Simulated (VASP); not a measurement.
# Si31Se (a cell with a defect) in VASP: electric field gradients with HSE06

Aim: the electric field gradients of Si31Se (a cell with a defect) with HSE06.

All numbers are computed with VASP 6.6.1; they aren't measurements. Logs are shortened: lines on timing, memory, paths and dates and some standing lists are left out, and cuts for length are marked.

**1. The cell of the first run**

The cell holds a defect, 32 atoms: a = 9.474 Å, b = 9.474 Å, c = 9.474 Å, α = 109.47°, β = 109.47°, γ = 109.47°.

**2. Electric field gradients, HSE06, collinear spin**

Contents of POSCAR:

```
Si31Se
1.0
   -5.4697269702      5.4697269702      5.4697269702
    5.4697269702     -5.4697269702      5.4697269702
    5.4697269702      5.4697269702     -5.4697269702
Si Se
31 1
Direct
   -0.0001631176      0.0004523769      0.2517961489
   -0.0004396121      0.2513401052      0.0007188182
   -0.0008269905      0.5000150357      0.7513640942
   -0.0008363100      0.7511651153      0.5005765960
    0.2503936211      0.0001510676      0.0007123240
    0.2483111743      0.2489933150      0.7493969478
    0.2319418840      0.5000503291      0.5006207652
    0.2482483973      0.7486311878      0.2495900777
    0.4993632661     -0.0001489907      0.7514792803
    0.4994214029      0.2320436219      0.5005985543
    0.4992990686      0.4999460678      0.2325802543
    0.4993954776      0.7511923562      0.0005088928
    0.7502251778     -0.0004120130      0.5006278906
    0.7482174697      0.2490283294      0.2496587043
    0.7502491711      0.5000379437      0.0004615613
    0.7671037597      0.7678525879      0.7686858872
   -0.0006918953      0.0000881452      0.5004353465
   -0.0035741933      0.2471659811      0.2475649992
   -0.0007332316      0.5000512555      0.0004109273
    0.0022166042      0.7500157710      0.7505139426
    0.2465168426     -0.0030907913      0.2476117250
    0.2462564280      0.2469479451     -0.0025265883
    0.2495155249      0.5000981136      0.7536615875
    0.2492680756      0.7529709861      0.5006301623
    0.4993240703      0.0001041446      0.0004870839
    0.4992953705      0.2500056154      0.7536029312
    0.4992271980      0.7528910380      0.2505050661
    0.7494816786      0.0030527261      0.7507833161
    0.7523777021      0.2498033709      0.5005337450
    0.7524326731      0.5000413443      0.2506890080
    0.7494907700      0.7502087193      0.0039794113
    0.4992226191      0.4999924442      0.5005018909
```

Contents of INCAR.step1:

```
SYSTEM = Si31Se
  PREC = Accurate
  ENCUT = 400
  ISMEAR = -1
  SIGMA = 0.01
  LREAL = .False.
  LASPH = .True.
  NELM = 200
  ALGO = Normal
  ISIF = 2
  LWAVE = .True.
  LCHARG = .False.
  ISPIN = 2
  MAGMOM = 0.01 0.01 0.01 0.01 0.01 0.01 0.06 0.01 0.01 0.06 0.06 0.01 0.01 0.01 0.01 0.06 0.01 0 0.01 0 0 0 0 0 0.01 0 0 0 0 0 0 0.04
  LORBIT = 11
  NUPDOWN = 1.0
  GGA = PE
  EDIFF = 1E-5
  NELECT = 129.0
  NBANDS = 91
  GGA_COMPAT = .False.
```

Contents of INCAR.step2:

```
SYSTEM = Si31Se
  PREC = Accurate
  ENCUT = 400
  EDIFF = 1E-8
  ISMEAR = -1
  SIGMA = 0.01
  LREAL = .False.
  LASPH = .True.
  NELM = 200
  ALGO = Normal
  ISIF = 2
  LWAVE = .False.
  LCHARG = .False.
  ISPIN = 2
  MAGMOM = 0.01 0.01 0.01 0.01 0.01 0.01 0.06 0.01 0.01 0.06 0.06 0.01 0.01 0.01 0.01 0.06 0.01 0 0.01 0 0 0 0 0 0.01 0 0 0 0 0 0 0.04
  LORBIT = 11
  NUPDOWN = 1.0
  GGA = PE
  LHFCALC = .True.
  HFSCREEN = 0.2079
  PRECFOCK = Fast
  LEFG = .True.
  ISTART = 1
  NELECT = 129.0
  NBANDS = 91
  GGA_COMPAT = .False.
```

Contents of KPOINTS:

```
Automatic mesh
0
Gamma
  1 1 1
  0.25 0.25 0.25
```

Potentials or basis: VASP PAW PBE potentials, release 64 (Si, Se).

Command:

```
> cat potpaw_PBE.64/Si/POTCAR potpaw_PBE.64/Se/POTCAR > POTCAR
> cp INCAR.step1 INCAR
> mpirun -np 1 vasp_std > vasp.out
> cp INCAR.step2 INCAR
> mpirun -np 1 vasp_std > vasp.out
```

OUTCAR:

```text
SYSTEM = Si31Se
   PREC = Accurate
   ENCUT = 400
   EDIFF = 1E-8
   ISMEAR = -1
   LREAL = .False.
   LASPH = .True.
   NELM = 200
   ISIF = 2
   ISPIN = 2
   LORBIT = 11
   NUPDOWN = 1.0
   GGA = PE
   LHFCALC = .True.
   HFSCREEN = 0.2079
   PRECFOCK = Fast
   ISTART = 1
   NELECT = 129.0

 ion  position               nearest neighbor table
   1  1.000  0.000  0.252-  17 2.36  21 2.36  18 2.36  31 2.36
   2  1.000  0.251  0.001-  19 2.36  22 2.36  18 2.36  28 2.36
   3  0.999  0.500  0.751-  19 2.36  20 2.36  29 2.36  23 2.36
   4  0.999  0.751  0.501-  17 2.36  30 2.36  20 2.36  24 2.36
   5  0.250  0.000  0.001-  25 2.36  22 2.36  21 2.36  20 2.36
   6  0.248  0.249  0.749-  17 2.36  26 2.36  23 2.36  22 2.36
[... 24 lines left out ...]
  31  0.749  0.750  0.004-  16 2.35  15 2.36  12 2.36   1 2.36
  32  0.499  0.500  0.501-   7 2.53  11 2.54  16 2.54  10 2.54

  LATTYP: Found a body centered cubic cell.
 ALAT       =    10.9394539404

  Lattice vectors:

 A1 = (  -5.4697269702,   5.4697269702,   5.4697269702)
 A2 = (   5.4697269702,  -5.4697269702,   5.4697269702)
 A3 = (   5.4697269702,   5.4697269702,  -5.4697269702)

Analysis of symmetry for initial positions (statically):
=====================================================================
 Subroutine PRICEL returns:
 Original cell was already a primitive cell.

 Routine SETGRP: Setting up the symmetry group for a
 body centered cubic supercell.

 Subroutine GETGRP returns: Found  1 space group operations
 (whereof  1 operations were pure point group operations)
 out of a pool of 48 trial point group operations.

The static configuration has the point symmetry C_1 .

Analysis of symmetry for dynamics (positions and initial velocities):
=====================================================================
 Subroutine PRICEL returns:
 Original cell was already a primitive cell.

 Routine SETGRP: Setting up the symmetry group for a
 body centered cubic supercell.

 Subroutine GETGRP returns: Found  1 space group operations
 (whereof  1 operations were pure point group operations)
 out of a pool of 48 trial point group operations.

The dynamic configuration has the point symmetry C_1 .

Analysis of structural, dynamic, and magnetic symmetry:
=====================================================================
 Subroutine PRICEL returns:
 Original cell was already a primitive cell.

 Routine SETGRP: Setting up the symmetry group for a
 body centered cubic supercell.

 Subroutine GETGRP returns: Found  1 space group operations
 (whereof  1 operations were pure point group operations)
 out of a pool of 48 trial point group operations.

The overall configuration has the point symmetry C_1 .

 Subroutine INISYM returns: Found  1 space group operations
 (whereof  1 operations are pure point group operations),
 and found     1 'primitive' translations

----------------------------------------------------------------------------------------

                                     Primitive cell

  volume of cell :     654.5713

  direct lattice vectors                    reciprocal lattice vectors
    -5.469726970  5.469726970  5.469726970     0.000000000  0.091412241  0.091412241
     5.469726970 -5.469726970  5.469726970     0.091412241  0.000000000  0.091412241
     5.469726970  5.469726970 -5.469726970     0.091412241  0.091412241  0.000000000

  length of vectors
     9.473845016  9.473845016  9.473845016     0.129276431  0.129276431  0.129276431

  position of ions in fractional coordinates (direct lattice)
     0.999836882  0.000452377  0.251796149
     0.999560388  0.251340105  0.000718818
     0.999173009  0.500015036  0.751364094
     0.999163690  0.751165115  0.500576596
     0.250393621  0.000151068  0.000712324
     0.248311174  0.248993315  0.749396948
[... 24 lines left out ...]
     0.749490770  0.750208719  0.003979411
     0.499222619  0.499992444  0.500501891

  ion indices of the primitive-cell ions
   primitive index   ion index
                 1           1
[... 129 lines left out ...]
  ext. energy  EPLUGINS =         0.00000000
  ---------------------------------------------------
  free energy    TOTEN  =      -201.73985912 eV

  energy without entropy =     -201.73985912  energy(sigma->0) =     -201.73985912

 E-fermi :   4.7195     XC(G=0):  -7.7675

 val. band max:        5.9108778986   @ k =   0.2500   0.2500   0.2500
 cond. band min:       6.4469087964   @ k =   0.2500   0.2500   0.2500
 fundamental gap:      0.5360308978
 Fermi energy:         6.1711961175

 spin component 1

 k-point     1 :       0.2500    0.2500    0.2500
  band No.  band energies     occupation
      1     -10.5175      1.00000
      2      -7.0144      1.00000
      3      -7.0141      1.00000
      4      -7.0134      1.00000
      5      -6.4482      1.00000
      6      -5.0986      1.00000
[... 68 lines left out ...]
     75       7.5788      0.00000
     76       7.5797      0.00000
 Fermi energy:         4.7195138080

 spin component 2

 k-point     1 :       0.2500    0.2500    0.2500
  band No.  band energies     occupation
      1     -10.4198      1.00000
      2      -6.9791      1.00000
      3      -6.9788      1.00000
      4      -6.9783      1.00000
      5      -6.4041      1.00000
      6      -5.0049      1.00000
[... 68 lines left out ...]
     75       7.6704      0.00000
     76       7.6709      0.00000
 [bands above 76 left out]

------------------------ aborting loop because EDIFF is reached ----------------------------------------

  FORCE on cell =-STRESS in cart. coord.  units (eV):
  Direction    XX          YY          ZZ          XY          YZ          ZX
  --------------------------------------------------------------------------------------
  -------------------------------------------------------------------------------------
  Total      -12.8697951    -12.8743359    -12.8865964     -0.0087368     -0.0589954      0.0040667
  in kB      -31.5010679    -31.5121823    -31.5421922     -0.0213849     -0.1444016      0.0099540
  external PRESSURE =     -31.5184808 kB  Pullay stress =       0.0000000 kB

 VOLUME and BASIS-vectors are now :
 -----------------------------------------------------------------------------
  energy-cutoff  :      400.00
  volume of cell :      654.57
      direct lattice vectors                 reciprocal lattice vectors
    -5.469726970  5.469726970  5.469726970     0.000000000  0.091412241  0.091412241
     5.469726970 -5.469726970  5.469726970     0.091412241  0.000000000  0.091412241
     5.469726970  5.469726970 -5.469726970     0.091412241  0.091412241  0.000000000

 POSITION                                       TOTAL-FORCE (eV/Angst)
 -----------------------------------------------------------------------------------
     -4.08910      6.84362      4.09405         0.004310      0.001933     -0.006372
     -4.08863      4.09649      6.83815         0.004859      0.006813     -0.000119
      1.37950      6.84001      4.09039         0.004602      0.003971     -0.005417
      1.38153      4.09450      6.83580         0.002459      0.001307     -0.008489
     -1.36486      1.37265      1.36651        -0.002147      0.008639      0.007099
      4.10273      4.09527     -1.37888        -0.003529     -0.006579      0.004501
[... 24 lines left out ...]
      0.02569      0.01784      8.18118        -0.008773     -0.010783     -0.007199
      2.74182      2.73340      2.72782        -0.005674      0.010851      0.005715
 -----------------------------------------------------------------------------------
    total drift:                                0.000310     -0.000009     -0.000286

  FREE ENERGIE OF THE ION-ELECTRON SYSTEM (eV)
  ---------------------------------------------------
  free  energy   TOTEN  =      -201.7398591210 eV

  energy  without entropy=     -201.7398591210  energy(sigma->0) =     -201.73985912

 Electric field gradients (V/A^2)
---------------------------------------------------------------------
 ion       V_xx      V_yy      V_zz      V_xy      V_xz      V_yz
---------------------------------------------------------------------
   1       0.453     0.459    -0.912     0.051     2.240     2.187
   2       0.441    -0.891     0.450     2.285    -0.199     2.225
   3       0.426    -0.870     0.444    -2.161     0.031     2.172
   4       0.446     0.445    -0.890     0.210    -2.305     2.277
   5      -0.863     0.428     0.435     2.157     2.166    -0.098
   6       0.454     0.448    -0.901    -0.186    -2.186    -2.204
[... 24 lines left out ...]
  31       1.375     1.363    -2.738     5.269    -3.134    -3.138
  32       0.237     0.093    -0.329    -0.468    -0.678     0.658
---------------------------------------------------------------------

 Electric field gradients after diagonalization (V/A^2)
 (convention: |V_zz| > |V_xx| > |V_yy|)
----------------------------------------------------------------------
 ion       V_xx      V_yy      V_zz     asymmetry (V_yy - V_xx)/ V_zz
----------------------------------------------------------------------
   1       3.007     0.405    -3.412       0.763
   2       2.918     0.644    -3.562       0.638
   3       2.896     0.466    -3.363       0.723
   4       2.961     0.656    -3.616       0.637
   5       2.850     0.530    -3.380       0.686
   6       2.840     0.637    -3.476       0.634
[... 24 lines left out ...]
  31      -4.503    -3.899     8.403       0.072
  32      -0.910    -0.305     1.214       0.498
----------------------------------------------------------------------

           NMR quadrupolar parameters

 Cq : quadrupolar parameter    Cq=e*Q*V_zz/h
 eta: asymmetry parameters     (V_yy - V_xx)/ V_zz
 Q  : nuclear electric quadrupole moment in mb (millibarn)
----------------------------------------------------------------------
 ion       Cq(MHz)       eta       Q (mb)
----------------------------------------------------------------------
   1      -0.008       0.763       1.000
   2      -0.009       0.638       1.000
   3      -0.008       0.723       1.000
   4      -0.009       0.637       1.000
   5      -0.008       0.686       1.000
   6      -0.008       0.634       1.000
[... 24 lines left out ...]
  31       0.020       0.072       1.000
  32       0.003       0.498       1.000
----------------------------------------------------------------------

 total charge

# of ion       s       p       d       tot
------------------------------------------
    1        0.749   0.956   0.000   1.705
    2        0.749   0.956   0.000   1.705
    3        0.749   0.956   0.000   1.705
    4        0.749   0.956   0.000   1.705
    5        0.749   0.956   0.000   1.705
    6        0.749   0.956   0.000   1.705
[... 24 lines left out ...]
   31        0.747   0.961   0.000   1.707
   32        1.513   2.320   0.039   3.872
--------------------------------------------------
tot         24.780  31.780   0.039  56.599

 magnetization (x)

# of ion       s       p       d       tot
------------------------------------------
    1        0.003   0.001   0.000   0.004
    2        0.003   0.001   0.000   0.004
    3        0.003   0.001   0.000   0.004
    4        0.003   0.001   0.000   0.004
    5        0.003   0.001   0.000   0.004
    6        0.003   0.001   0.000   0.004
[... 24 lines left out ...]
   31       -0.000  -0.002   0.000  -0.003
   32        0.066  -0.038   0.001   0.029
--------------------------------------------------
tot          0.132   0.167   0.001   0.300
```

Wall time 40 min (1 thread of Intel Xeon 8259CL, shared host); peak memory 0.96 GiB.

Results:

```yaml
Free_energy: -201.7399 eV
Largest_force: 0.031 eV/Å
Net_moment: 1.00 μB per cell
Site_moments: Si +0.00, +0.06, +0.01, -0.00 (each value once); Se +0.03 μB
Largest_electric_field_gradient_by_atom: Si -3.4, -3.6, -3.5, +83.9, +84.4, +84.3, -5.3, +8.3, +8.2, +8.1, +8.4 (each value once); Se +1.2 V/Å²
Valence_electrons_inside_the_program's_atomic_spheres: Si 1.71, 1.67 (each value once); Se 3.87
```

Forces on the atoms (eV/Å):
```
Si   0.004  0.002 -0.006
Si   0.005  0.007  0.000
Si   0.005  0.004 -0.005
Si   0.002  0.001 -0.008
Si  -0.002  0.009  0.007
Si  -0.004 -0.007  0.005
Si  -0.004  0.006  0.004
Si  -0.001 -0.001  0.004
Si  -0.001  0.006 -0.005
Si   0.021 -0.017  0.015
Si   0.014  0.015 -0.018
Si  -0.005 -0.001  0.002
Si  -0.005 -0.001  0.008
Si  -0.003 -0.006 -0.002
Si  -0.008  0.003  0.006
Si  -0.021 -0.016 -0.009
Si   0.003  0.004 -0.001
Si  -0.008  0.007  0.005
Si   0.001 -0.003 -0.002
Si  -0.006 -0.005 -0.004
Si   0.005 -0.012  0.001
Si   0.007  0.007 -0.007
Si  -0.006  0.003  0.004
Si  -0.008  0.007  0.012
Si   0.004  0.002 -0.003
Si   0.005 -0.004  0.007
Si   0.011  0.004 -0.001
Si  -0.005 -0.015 -0.008
Si   0.009 -0.002  0.007
Si   0.003  0.003 -0.005
Si  -0.009 -0.011 -0.007
Se  -0.006  0.011  0.006
```

Electric field gradients, principal values (V/Å²):
| atom | least | middle | greatest (by size) |
| --- | --- | --- | --- |
| 1 Si | 0.405 | 3.007 | -3.412 |
| 2 Si | 0.644 | 2.918 | -3.562 |
| 3 Si | 0.466 | 2.896 | -3.363 |
| 4 Si | 0.656 | 2.961 | -3.616 |
| 5 Si | 0.530 | 2.850 | -3.380 |
| 6 Si | 0.637 | 2.840 | -3.476 |
| 7 Si | -41.947 | -41.984 | 83.932 |
| 8 Si | 0.510 | 3.053 | -3.563 |
| 9 Si | 0.542 | 2.853 | -3.396 |
| 10 Si | -42.170 | -42.199 | 84.369 |
| 11 Si | -42.135 | -42.197 | 84.332 |
| 12 Si | 0.630 | 2.910 | -3.540 |
| 13 Si | 0.408 | 3.062 | -3.470 |
| 14 Si | 0.506 | 2.966 | -3.472 |
| 15 Si | 0.520 | 2.850 | -3.370 |
| 16 Si | -41.981 | -42.330 | 84.311 |
| 17 Si | 2.611 | 2.727 | -5.338 |
| 18 Si | -3.876 | -4.391 | 8.267 |
| 19 Si | 2.635 | 2.664 | -5.299 |
| 20 Si | -3.878 | -4.386 | 8.264 |
| 21 Si | -3.719 | -4.436 | 8.155 |
| 22 Si | -3.887 | -4.413 | 8.300 |
| 23 Si | -3.981 | -4.356 | 8.337 |
| 24 Si | -3.814 | -4.395 | 8.208 |
| 25 Si | 2.581 | 2.701 | -5.282 |
| 26 Si | -3.881 | -4.434 | 8.316 |
| 27 Si | -3.808 | -4.383 | 8.192 |
| 28 Si | -3.707 | -4.440 | 8.146 |
| 29 Si | -3.847 | -4.468 | 8.315 |
| 30 Si | -3.968 | -4.387 | 8.355 |
| 31 Si | -3.899 | -4.503 | 8.403 |
| 32 Se | -0.305 | -0.910 | 1.214 |

Caveat: the k points lie up to 0.81 Å⁻¹ apart, too coarse for converged energies, forces and pressures; the cell carries a net charge on a neutralising background, which shifts energy and pressure; the cell is charged against a uniform background, so pressure and absolute levels hang on convention; without QUAD_EFG the Cq values of the log hold for a quadrupole moment of 1 mb, not for the nuclei; the PAW data sets were made with another functional, which shifts forces and pressure a little; the total moment is fixed, so each spin has its own Fermi level and the state may be an excited one.
